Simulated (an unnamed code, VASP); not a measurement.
**Hf2Cd: VASP beside the unnamed code**

```
CELL_PARAMETERS angstrom
-1.52752 1.52752 6.73010
1.52752 -1.52752 6.73010
1.52752 1.52752 -6.73010
ATOMIC_POSITIONS crystal
Hf 0.67013 0.67013 0.00000
Hf 0.32987 0.32987 0.00000
Cd 0.00000 0.00000 0.00000
```

Alike in both runs: functional PBEsol; k mesh 20 × 20 × 20; occupations fermi-dirac, width 0.15 eV; no spin polarisation.

The unnamed code relaxed the structure, and its values are those at the end. VASP's run is a single point on that final structure, the one shown.

|  | VASP | unnamed code |
| --- | --- | --- |
| version | VASP 6.6.1 | unnamed code |
| potentials or method | VASP PAW PBE potentials, release 64 (Hf_pv, Cd), cutoff 520 eV | scalar-relativistic, plane waves, PAW |
| valence electrons in the cell | 32 | 72 |

```csv
,VASP,unnamed code,unnamed code less VASP
gap on the k mesh at the Fermi level (eV),none,none,-
pressure (GPa),-0.2,0.0,+0.15
rms of the force components (eV/Å),0.019,0.000,-0.0184
```

VASP's potentials were made for PBE, not for PBEsol. A gap of «none» marks a metal or a gap that the smearing closes. The functional is the same, so the differences come from potentials, cutoffs and numerics. VASP's potentials hold 32 valence electrons a cell and the unnamed code's 72, so a difference there can come from the potentials and not from the codes.

Neither program's run includes spin-orbit coupling.

Cost of the runs:

|  | VASP | unnamed code |
| --- | --- | --- |
| wall time | not given | 18 min |
| run on | 1 core | 1 thread |
| processor | Intel Xeon 6975P-C (Granite Rapids) | Arm Neoverse N1 |
| launch command | `mpirun -np 1 vasp_std > vasp.out` | `dft run input.yaml --threads 1 --pin off --max-ram 2560MiB --backend cpu --events-out ev --progress --plain --runs-dir out` |

Each run was timed once on a host shared with other jobs, which can slow it. The unnamed code's time covers its whole relaxation, of 7 steps. The unnamed code was a development build. These times show the scale of the cost.
